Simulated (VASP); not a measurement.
# LiYMg6O8 (P4/mmm) in VASP: electric field gradients with r2SCAN

Aim: the electric field gradients of LiYMg6O8 with r2SCAN.

Everything below comes from runs of VASP 6.6.1. Logs are shortened: lines on timing, memory, paths and dates and some standing lists are left out, and cuts for length are marked.

## Step 1: The structure

The structure is tetragonal, space group P4/mmm (No. 123). The conventional cell has a = 4.361 Å, b = 4.361 Å, c = 8.742 Å, α = 90.00°, β = 90.00°, γ = 90.00°. Around Li (site symmetry 4/mmm) lie 6 O at 2.18 to 2.28 Å. Around Y (site symmetry 4/mmm) lie 6 O at 2.18 to 2.28 Å. Mg (site symmetry 4/mmm) is surrounded by 6 O at 2.09 to 2.18 Å. Mg (site symmetry 4/mmm) is surrounded by 6 O at 2.09 to 2.18 Å. Mg (site symmetry 2mm) has 6 O at 2.11 to 2.26 Å as nearest neighbours. O (site symmetry 4mm) is surrounded by 5 Mg at 2.09 to 2.18 Å and 1 Y at 2.28 Å. O (site symmetry 4mm) is surrounded by 5 Mg at 2.09 to 2.18 Å and 1 Li at 2.28 Å. O (site symmetry mmm) is surrounded by 2 Li at 2.18 Å and 2 Y at 2.18 Å and 2 Mg at 2.26 Å.

The cell comes from a database or a generator and needn't be the stable form of this composition.

## Step 2: Electric field gradients, r2SCAN

Input file POSCAR:

```
LiYMg6O8
1.0
    4.3614515900      0.0000000000      0.0000000000
    0.0000000000      4.3614515900      0.0000000000
    0.0000000000      0.0000000000      8.7422337900
Li Y Mg O
1 1 6 8
Direct
    0.5000000000      0.5000000000      0.0000000000
    0.0000000000      0.0000000000      0.0000000000
    0.0000000000      0.0000000000      0.5000000000
    0.5000000000      0.5000000000      0.5000000000
    0.0000000000      0.5000000000      0.2589019000
    0.0000000000      0.5000000000      0.7410981000
    0.5000000000      0.0000000000      0.2589019000
    0.5000000000      0.0000000000      0.7410981000
    0.0000000000      0.0000000000      0.2609679100
    0.0000000000      0.0000000000      0.7390320900
    0.5000000000      0.5000000000      0.2604438200
    0.5000000000      0.5000000000      0.7395561800
    0.0000000000      0.5000000000      0.0000000000
    0.0000000000      0.5000000000      0.5000000000
    0.5000000000      0.0000000000      0.0000000000
    0.5000000000      0.0000000000      0.5000000000
```

Input file INCAR.step1:

```
SYSTEM = LiYMg6O8
ALGO = Normal ; EDIFF = 1E-4
ENCUT = 520 ; GGA = PE
ISMEAR = -1 ; LASPH = .True.
LCHARG = .False. ; LREAL = Auto
LWAVE = .True. ; NBANDS = 51
NELM = 80 ; PREC = Accurate
SIGMA = 0.02
```

Input file INCAR.step2:

```
SYSTEM = LiYMg6O8
ALGO = Normal ; EDIFF = 1E-8
ENCUT = 520 ; ISIF = 2
ISMEAR = -1 ; ISTART = 1
LASPH = .True. ; LCHARG = .False.
LEFG = .True. ; LMIXTAU = .True.
LREAL = Auto ; LWAVE = .False.
METAGGA = R2SCAN ; NBANDS = 51
NELM = 80 ; PREC = Accurate
SIGMA = 0.02
```

Input file KPOINTS:

```
k-points
0
Gamma
  6 6 3
  0 0 0
```

Potentials or basis: VASP PAW PBE potentials, release 64 (Li_sv, Y_sv, Mg, O).

Run with:

```sh
$ cat potpaw_PBE.64/Li_sv/POTCAR potpaw_PBE.64/Y_sv/POTCAR potpaw_PBE.64/Mg/POTCAR potpaw_PBE.64/O/POTCAR > POTCAR
$ cp INCAR.step1 INCAR
$ mpirun -np 1 vasp_std > vasp.out
$ cp INCAR.step2 INCAR
$ mpirun -np 1 vasp_std > vasp.out
```

OUTCAR:

```text
SYSTEM = LiYMg6O8
   EDIFF = 1E-8
   ENCUT = 520
   ISIF = 2
   ISMEAR = -1
   ISTART = 1
   LASPH = .True.
   LREAL = Auto
   METAGGA = R2SCAN
   NELM = 80
   PREC = Accurate

 ion  position               nearest neighbor table
   1  0.500  0.500  0.000-  13 2.18  15 2.18  15 2.18  13 2.18  11 2.28  12 2.28   2 3.08   2 3.08
                             2 3.08   2 3.08
   2  0.000  0.000  0.000-  13 2.18  15 2.18  13 2.18  15 2.18   9 2.28  10 2.28   1 3.08   1 3.08
                             1 3.08   1 3.08   5 3.14   6 3.14   6 3.14   7 3.14   7 3.14   8 3.14
   3  0.000  0.000  0.500-   9 2.09  10 2.09  14 2.18  16 2.18  14 2.18  16 2.18   7 3.03   8 3.03
                             5 3.03   6 3.03   5 3.03   7 3.03   8 3.03   6 3.03   4 3.08   4 3.08
   4  0.500  0.500  0.500-  11 2.09  12 2.09  14 2.18  16 2.18  16 2.18  14 2.18   7 3.03   8 3.03
                             7 3.03   8 3.03   5 3.03   5 3.03   6 3.03   6 3.03   3 3.08   3 3.08
   5  0.000  0.500  0.259-  14 2.11  11 2.18  11 2.18   9 2.18   9 2.18  13 2.26   3 3.03   3 3.03
                             4 3.03   4 3.03   7 3.08   7 3.08   7 3.08   7 3.08   2 3.14   2 3.14
   6  0.000  0.500  0.741-  14 2.11  12 2.18  12 2.18  10 2.18  10 2.18  13 2.26   3 3.03   3 3.03
                             4 3.03   4 3.03   8 3.08   8 3.08   8 3.08   8 3.08   2 3.14   2 3.14
   7  0.500  0.000  0.259-  16 2.11  11 2.18  11 2.18   9 2.18   9 2.18  15 2.26   4 3.03   3 3.03
                             3 3.03   4 3.03   5 3.08   5 3.08   5 3.08   5 3.08   2 3.14   2 3.14
   8  0.500  0.000  0.741-  16 2.11  12 2.18  12 2.18  10 2.18  10 2.18  15 2.26   4 3.03   3 3.03
                             3 3.03   4 3.03   6 3.08   6 3.08   6 3.08   6 3.08   2 3.14   2 3.14
   9  0.000  0.000  0.261-   3 2.09   5 2.18   7 2.18   5 2.18   7 2.18   2 2.28
  10  0.000  0.000  0.739-   3 2.09   6 2.18   8 2.18   6 2.18   8 2.18   2 2.28
  11  0.500  0.500  0.260-   4 2.09   5 2.18   7 2.18   7 2.18   5 2.18   1 2.28
  12  0.500  0.500  0.740-   4 2.09   6 2.18   8 2.18   8 2.18   6 2.18   1 2.28
  13  0.000  0.500  0.000-   1 2.18   2 2.18   2 2.18   1 2.18   5 2.26   6 2.26
  14  0.000  0.500  0.500-   5 2.11   6 2.11   3 2.18   4 2.18   3 2.18   4 2.18
  15  0.500  0.000  0.000-   1 2.18   2 2.18   1 2.18   2 2.18   7 2.26   8 2.26
  16  0.500  0.000  0.500-   7 2.11   8 2.11   3 2.18   4 2.18   4 2.18   3 2.18

  LATTYP: Found a simple tetragonal cell.
 ALAT       =     4.3614515900
 C/A-ratio  =     2.0044321505

  Lattice vectors:

 A1 = (   4.3614515900,   0.0000000000,   0.0000000000)
 A2 = (   0.0000000000,   4.3614515900,   0.0000000000)
 A3 = (   0.0000000000,   0.0000000000,   8.7422337900)

Analysis of symmetry for initial positions (statically):
=====================================================================
 Subroutine PRICEL returns:
 Original cell was already a primitive cell.

 Routine SETGRP: Setting up the symmetry group for a
 simple tetragonal supercell.
[... 1245 lines left out ...]
  in kB      -63.2167875    -63.2167875    -56.9196989      0.0000000     -0.0000000     -0.0000000
  external PRESSURE =     -61.1177580 kB  Pullay stress =       0.0000000 kB

 VOLUME and BASIS-vectors are now :
 -----------------------------------------------------------------------------
  energy-cutoff  :      520.00
  volume of cell :      166.30
      direct lattice vectors                 reciprocal lattice vectors
     4.361451590  0.000000000  0.000000000     0.229281463  0.000000000  0.000000000
     0.000000000  4.361451590  0.000000000     0.000000000  0.229281463  0.000000000
     0.000000000  0.000000000  8.742233790     0.000000000  0.000000000  0.114387241

 POSITION                                       TOTAL-FORCE (eV/Angst)
 -----------------------------------------------------------------------------------
      2.18073      2.18073      0.00000        -0.000000     -0.000000      0.000000
      0.00000      0.00000      0.00000        -0.000000     -0.000000      0.000000
      0.00000      0.00000      4.37112        -0.000000     -0.000000      0.000000
      2.18073      2.18073      4.37112        -0.000000     -0.000000      0.000000
      0.00000      2.18073      2.26338        -0.000000     -0.000000      0.080811
      0.00000      2.18073      6.47885        -0.000000     -0.000000     -0.080811
[... 8 lines left out ...]
      2.18073      0.00000      0.00000        -0.000000     -0.000000      0.000000
      2.18073      0.00000      4.37112        -0.000000     -0.000000      0.000000
 -----------------------------------------------------------------------------------
    total drift:                                0.000000      0.000000     -0.000000

  FREE ENERGIE OF THE ION-ELECTRON SYSTEM (eV)
  ---------------------------------------------------
  free  energy   TOTEN  =      -143.1674528532 eV

  energy  without entropy=     -143.1674528532  energy(sigma->0) =     -143.16745285

 Electric field gradients (V/A^2)
---------------------------------------------------------------------
 ion       V_xx      V_yy      V_zz      V_xy      V_xz      V_yz
---------------------------------------------------------------------
   1       0.110     0.110    -0.219     0.000     0.000     0.000
   2     -47.648   -47.648    95.297    -0.000     0.000    -0.000
   3       3.733     3.733    -7.467    -0.000    -0.000     0.000
   4       5.719     5.719   -11.438    -0.000     0.000     0.000
   5      -1.676     2.215    -0.539    -0.000     0.000     0.000
   6      -1.676     2.215    -0.539    -0.000    -0.000    -0.000
[... 8 lines left out ...]
  15     -44.375    -2.916    47.291    -0.000    -0.000    -0.000
  16       5.256    -2.395    -2.861    -0.000     0.000    -0.000
---------------------------------------------------------------------

 Electric field gradients after diagonalization (V/A^2)
 (convention: |V_zz| > |V_xx| > |V_yy|)
----------------------------------------------------------------------
 ion       V_xx      V_yy      V_zz     asymmetry (V_yy - V_xx)/ V_zz
----------------------------------------------------------------------
   1       0.110     0.110    -0.219       0.000
   2     -47.648   -47.648    95.297       0.000
   3       3.733     3.733    -7.467       0.000
   4       5.719     5.719   -11.438       0.000
   5      -1.676    -0.539     2.215       0.514
   6      -1.676    -0.539     2.215       0.514
[... 8 lines left out ...]
  15     -44.375    -2.916    47.291       0.877
  16      -2.861    -2.395     5.256       0.089
----------------------------------------------------------------------

           NMR quadrupolar parameters

 Cq : quadrupolar parameter    Cq=e*Q*V_zz/h
 eta: asymmetry parameters     (V_yy - V_xx)/ V_zz
 Q  : nuclear electric quadrupole moment in mb (millibarn)
----------------------------------------------------------------------
 ion       Cq(MHz)       eta       Q (mb)
----------------------------------------------------------------------
   1      -0.001       0.000       1.000
   2       0.230       0.000       1.000
   3      -0.018       0.000       1.000
   4      -0.028       0.000       1.000
   5       0.005       0.514       1.000
   6       0.005       0.514       1.000
[... 8 lines left out ...]
  15       0.114       0.877       1.000
  16       0.013       0.089       1.000
----------------------------------------------------------------------
```

OUTCAR.step1:

```text
SYSTEM = LiYMg6O8
   EDIFF = 1E-4
   ENCUT = 520
   GGA = PE
   ISMEAR = -1
   LASPH = .True.
   LREAL = Auto
   NELM = 80
[... 1309 lines left out ...]
      0.00000      2.18073      6.47885         0.000000      0.000000     -0.030524
[... 8 lines left out ...]
      2.18073      0.00000      0.00000         0.000000     -0.000000      0.000000
      2.18073      0.00000      4.37112         0.000000     -0.000000      0.000000
 -----------------------------------------------------------------------------------
    total drift:                                0.000000      0.000000     -0.000000

  FREE ENERGIE OF THE ION-ELECTRON SYSTEM (eV)
  ---------------------------------------------------
  free  energy   TOTEN  =      -100.5875657205 eV

  energy  without entropy=     -100.5875657205  energy(sigma->0) =     -100.58756572
```

OSZICAR.step1:

```text
N       E                     dE             d eps       ncg     rms          rms(c)
DAV:   1     0.456336636048E+03    0.45634E+03   -0.37179E+04  2040   0.140E+03
DAV:   2    -0.764561103060E+02   -0.53279E+03   -0.51594E+03  2513   0.320E+02
DAV:   3    -0.113439920949E+03   -0.36984E+02   -0.36776E+02  2775   0.841E+01
DAV:   4    -0.114783457919E+03   -0.13435E+01   -0.13383E+01  3192   0.123E+01
DAV:   5    -0.114852761933E+03   -0.69304E-01   -0.69300E-01  2736   0.177E+00    0.470E+01
DAV:   6    -0.100537460935E+03    0.14315E+02   -0.60190E+01  2386   0.350E+01    0.410E+01
DAV:   7    -0.100705426628E+03   -0.16797E+00   -0.45023E+00  2741   0.774E+00    0.270E+01
DAV:   8    -0.100694767025E+03    0.10660E-01   -0.14058E+00  2416   0.619E+00    0.450E+00
DAV:   9    -0.100584993046E+03    0.10977E+00   -0.42302E-01  2480   0.326E+00    0.453E-01
DAV:  10    -0.100587952659E+03   -0.29596E-02   -0.38659E-02  2597   0.828E-01    0.313E-01
DAV:  11    -0.100587595743E+03    0.35692E-03   -0.33080E-03  2864   0.314E-01    0.131E-01
DAV:  12    -0.100587565721E+03    0.30022E-04   -0.72466E-04  3034   0.166E-01
   1 F= -.10058757E+03 E0= -.10058757E+03  d E =-.805677E-12
```

Wall time 35 min (1 thread of AMD EPYC 7R43 (Zen 3), shared host); peak memory 0.3 GiB.

What came out:

```
Free energy            : -143.1675 eV
Largest force          : 0.180 eV/Å
Band gap on the k mesh : 4.84 eV, direct
```

Forces on the atoms (eV/Å):
```
Li   0.000  0.000  0.000
Y    0.000  0.000  0.000
Mg   0.000  0.000  0.000
Mg   0.000  0.000  0.000
Mg   0.000  0.000  0.081
Mg   0.000  0.000 -0.081
Mg   0.000  0.000  0.081
Mg   0.000  0.000 -0.081
O    0.000  0.000  0.010
O    0.000  0.000 -0.010
O    0.000  0.000  0.180
O    0.000  0.000 -0.180
O    0.000  0.000  0.000
O    0.000  0.000  0.000
O    0.000  0.000  0.000
O    0.000  0.000  0.000
```

Electric field gradients, principal values (V/Å²):
| atom | Vxx | Vyy | Vzz |
| --- | --- | --- | --- |
| 1 Li | 0.110 | 0.110 | -0.219 |
| 2 Y | -47.648 | -47.648 | 95.297 |
| 3 Mg | 3.733 | 3.733 | -7.467 |
| 4 Mg | 5.719 | 5.719 | -11.438 |
| 5 Mg | -0.539 | -1.676 | 2.215 |
| 6 Mg | -0.539 | -1.676 | 2.215 |
| 7 Mg | -0.539 | -1.676 | 2.215 |
| 8 Mg | -0.539 | -1.676 | 2.215 |
| 9 O | 9.117 | 9.117 | -18.234 |
| 10 O | 9.117 | 9.117 | -18.234 |
| 11 O | 9.025 | 9.025 | -18.051 |
| 12 O | 9.025 | 9.025 | -18.051 |
| 13 O | -2.916 | -44.375 | 47.291 |
| 14 O | -2.395 | -2.861 | 5.256 |
| 15 O | -2.916 | -44.375 | 47.291 |
| 16 O | -2.395 | -2.861 | 5.256 |

Caveat: the cutoff is under 1.25 times the usual one of these potentials, so pressure, stress and relaxed cells hold a basis-set (Pulay) error; the PAW data sets were made with another functional, which shifts forces and pressure a little. r2SCAN opens gaps a little over a GGA but as a rule still falls short of measured ones.
